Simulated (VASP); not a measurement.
# TiFe (Pm-3m) in VASP: notebook, part 2 of 2

VASP 6.6.1. Earlier steps stand in the parts before.

## (3) Relaxation of cell and atoms, PBEsol, collinear spin, ferromagnetic start

This run uses another cell than the first one, of 13.18 Å³/atom, 1.061 times its volume.

INCAR reads:

```
SYSTEM = TiFe
PREC = Accurate
ENCUT = 600
EDIFF = 1E-6
ISMEAR = 0
SIGMA = 0.05
LREAL = .False.
LASPH = .True.
NELM = 150
ALGO = Normal
ISIF = 3
LWAVE = .False.
LCHARG = .False.
ISPIN = 2
MAGMOM = 0 3.5
LORBIT = 11
LMAXMIX = 4
GGA = PS
IBRION = 2
NSW = 80
EDIFFG = -0.01
```

KPOINTS reads:

```
regular mesh
0
Gamma
  7 7 7
  0 0 0
```

POSCAR reads:

```
TiFe
1.0
    2.9760000000      0.0000000000      0.0000000000
    0.0000000000      2.9760000000      0.0000000000
    0.0000000000      0.0000000000      2.9760000000
Ti Fe
1 1
Direct
    0.5000000000      0.5000000000      0.5000000000
    0.0000000000      0.0000000000      0.0000000000
```

Potentials or basis: VASP PAW PBE potentials, release 64 (Ti_sv, Fe).

Command:

```bash
$ cat potpaw_PBE.64/Ti_sv/POTCAR potpaw_PBE.64/Fe/POTCAR > POTCAR
$ mpirun -np 1 vasp_std > vasp.out
```

OUTCAR:

```text
SYSTEM = TiFe
   PREC = Accurate
   ENCUT = 600
   EDIFF = 1E-6
   ISMEAR = 0
   LREAL = .False.
   LASPH = .True.
   NELM = 150
   ISIF = 3
   ISPIN = 2
   LORBIT = 11
   GGA = PS
   IBRION = 2
   NSW = 80
   EDIFFG = -0.01

 ion  position               nearest neighbor table
   1  0.500  0.500  0.500-   2 2.58   2 2.58   2 2.58   2 2.58   2 2.58   2 2.58   2 2.58   2 2.58

   2  0.000  0.000  0.000-   1 2.58   1 2.58   1 2.58   1 2.58   1 2.58   1 2.58   1 2.58   1 2.58

  LATTYP: Found a simple cubic cell.
 ALAT       =     2.9760000000

  Lattice vectors:

 A1 = (   2.9760000000,   0.0000000000,   0.0000000000)
 A2 = (   0.0000000000,   2.9760000000,   0.0000000000)
 A3 = (   0.0000000000,   0.0000000000,   2.9760000000)

Analysis of symmetry for initial positions (statically):
=====================================================================
 Subroutine PRICEL returns:
 Original cell was already a primitive cell.

 Routine SETGRP: Setting up the symmetry group for a
 simple cubic supercell.

 Subroutine GETGRP returns: Found 48 space group operations
 (whereof 48 operations were pure point group operations)
 out of a pool of 48 trial point group operations.

The static configuration has the point symmetry O_h .

Analysis of symmetry for dynamics (positions and initial velocities):
=====================================================================
 Subroutine PRICEL returns:
 Original cell was already a primitive cell.

 Routine SETGRP: Setting up the symmetry group for a
 simple cubic supercell.

 Subroutine GETGRP returns: Found 48 space group operations
 (whereof 48 operations were pure point group operations)
 out of a pool of 48 trial point group operations.

The dynamic configuration has the point symmetry O_h .

Analysis of structural, dynamic, and magnetic symmetry:
=====================================================================
 Subroutine PRICEL returns:
 Original cell was already a primitive cell.

 Routine SETGRP: Setting up the symmetry group for a
 simple cubic supercell.

 Subroutine GETGRP returns: Found 48 space group operations
 (whereof 48 operations were pure point group operations)
[... 138 lines left out ...]

 number of electron      19.9999999 magnetization      -0.0164760

 number of electron      19.9999999 magnetization       0.0002342

 Free energy of the ion-electron system (eV)
  ---------------------------------------------------
  ext. energy  EPLUGINS =         0.00000000
  ---------------------------------------------------
  free energy    TOTEN  =       -18.16885402 eV

  energy without entropy =      -18.16786708  energy(sigma->0) =      -18.16836055

------------------------ aborting loop because EDIFF is reached ----------------------------------------

  FORCE on cell =-STRESS in cart. coord.  units (eV):
  Direction    XX          YY          ZZ          XY          YZ          ZX
  --------------------------------------------------------------------------------------
  -------------------------------------------------------------------------------------
  Total       -1.8954759     -1.8954759     -1.8954759      0.0000000      0.0000000     -0.0000000
  in kB     -115.2205819   -115.2205819   -115.2205819      0.0000000      0.0000000     -0.0000000
  external PRESSURE =    -115.2205819 kB  Pullay stress =       0.0000000 kB
[... 101 lines left out ...]
 number of electron      20.0000002 magnetization      -0.0000023

 number of electron      20.0000002 magnetization       0.0000016

 Free energy of the ion-electron system (eV)
  ---------------------------------------------------
  ext. energy  EPLUGINS =         0.00000000
  ---------------------------------------------------
  free energy    TOTEN  =       -18.22904979 eV

  energy without entropy =      -18.22793655  energy(sigma->0) =      -18.22849317

 E-fermi :   8.8254     XC(G=0): -13.1267

 val. band max:        8.3917064809   @ k =   0.4286   0.4286   0.1429
 cond. band min:       8.8270655517   @ k =   0.4286   0.4286   0.0000
 fundamental gap:      0.4353590708
 Fermi energy:         8.8253608061

 spin component 1

 k-point     1 :       0.0000    0.0000    0.0000
  band No.  band energies     occupation
      1     -47.8389      1.00000
      2     -24.0064      1.00000
      3     -24.0064      1.00000
      4     -24.0064      1.00000
      5       1.1633      1.00000
      6       4.8076      1.00000
[... 356 lines left out ...]
      2     -24.2888      1.00000
      3     -24.2888      1.00000
      4     -24.2884      1.00000
      5       6.2224      1.00000
      6       6.4929      1.00000
[... 8 lines left out ...]
     15      16.2484      0.00000
     16      17.9186      0.00000
 Fermi energy:         8.8253608061

 spin component 2

 k-point     1 :       0.0000    0.0000    0.0000
  band No.  band energies     occupation
      1     -47.8389      1.00000
      2     -24.0064      1.00000
      3     -24.0064      1.00000
      4     -24.0064      1.00000
      5       1.1633      1.00000
      6       4.8076      1.00000
[... 398 lines left out ...]
  FREE ENERGIE OF THE ION-ELECTRON SYSTEM (eV)
  ---------------------------------------------------
  free  energy   TOTEN  =       -18.2290497856 eV

  energy  without entropy=      -18.2279365484  energy(sigma->0) =      -18.22849317

 reached required accuracy - stopping structural energy minimisation

 total charge

# of ion       s       p       d       tot
------------------------------------------
    1        2.276   6.222   1.932  10.429
    2        0.532   0.518   6.412   7.462
--------------------------------------------------
tot          2.808   6.740   8.343  17.891

 magnetization (x)

# of ion       s       p       d       tot
------------------------------------------
    1        0.000   0.000   0.000   0.000
    2       -0.000  -0.000  -0.000  -0.000
--------------------------------------------------
tot         -0.000   0.000  -0.000  -0.000
```

OSZICAR:

```text
N       E                     dE             d eps       ncg     rms          rms(c)
DAV:   1     0.165893303092E+03    0.16589E+03   -0.11138E+04  1288   0.174E+03
DAV:   2    -0.593166648384E+01   -0.17182E+03   -0.16672E+03  1320   0.386E+02
DAV:   3    -0.193571946619E+02   -0.13426E+02   -0.13271E+02  2176   0.101E+02
DAV:   4    -0.198626424880E+02   -0.50545E+00   -0.50276E+00  1392   0.156E+01
[... 47 lines left out ...]
DAV:   5    -0.182290440296E+02   -0.55374E-05   -0.15829E-05  1888   0.243E-02    0.154E-02
DAV:   6    -0.182290484896E+02   -0.44600E-05   -0.86586E-06  2048   0.170E-02    0.821E-03
DAV:   7    -0.182290497741E+02   -0.12845E-05   -0.30166E-06  1248   0.133E-02    0.139E-03
DAV:   8    -0.182290497856E+02   -0.11464E-07   -0.30093E-07   640   0.416E-03
   4 F= -.18229050E+02 E0= -.18228493E+02  d E =-.601958E-01  mag=    -0.0000
```

Wall time 28 s (1 thread of Intel Xeon 6975P-C (Granite Rapids), shared host); peak memory 0.16 GiB.

Results:

* Free energy: -18.2290 eV
* Relaxed volume: 12.38 Å³/atom
* Relaxed cell: a = 2.915 Å, b = 2.915 Å, c = 2.915 Å, α = 90.00°, β = 90.00°, γ = 90.00°
* Space group after relaxing (to 0.05 Å): Pm-3m (No. 221)
* Energy gained by relaxing: 30.1 meV/atom
* Ionic steps: 4
* Pressure after relaxing: 0.0 GPa
* Band gap on the k mesh: zero (filled and empty bands overlap)
* Net moment: 0.00 μB per cell
* Valence electrons inside the program's atomic spheres: Ti 10.43; Fe 7.46

The path:
| step | energy change (eV) | largest force (eV/Å) | pressure (GPa) | volume (Å³) |
| --- | --- | --- | --- | --- |
| 1 | 0.0000 | 0.0000 | -11.52 | 26.36 |
| 2 | 0.0441 | 0.0000 | 19.19 | 22.90 |
| 3 | -0.0602 | 0.0000 | -0.25 | 24.79 |
| 4 | -0.0602 | 0.0000 | 0.04 | 24.76 |

Final structure:
```
CELL_PARAMETERS angstrom
2.91477 0.00000 0.00000
0.00000 2.91477 0.00000
0.00000 0.00000 2.91477
ATOMIC_POSITIONS crystal
Ti 0.50000 0.50000 0.50000
Fe 0.00000 0.00000 0.00000
```

Levels at points of the mesh, in eV from the Fermi level:
Spin up:
| k point | band 6 | band 7 | band 8 | band 9 | band 10 | band 11 | band 12 | band 13 | band 14 | band 15 |
| --- | --- | --- | --- | --- | --- | --- | --- | --- | --- | --- |
| (0.00, 0.00, 0.00) | -4.02 | -4.02 | -1.09 | -1.09 | -1.09 | 1.26 | 1.26 | 3.29 | 3.29 | 3.29 |
Spin down:
```tsv
k point	band 8	band 9	band 10	band 11	band 12	band 13
(0.00, 0.00, 0.00)	-1.09	-1.09	-1.09	1.26	1.26	3.29
```

Caveat: the starting moments collapsed, and a magnetic state may lie lower; the PAW data sets were made with another functional, which shifts forces and pressure a little.
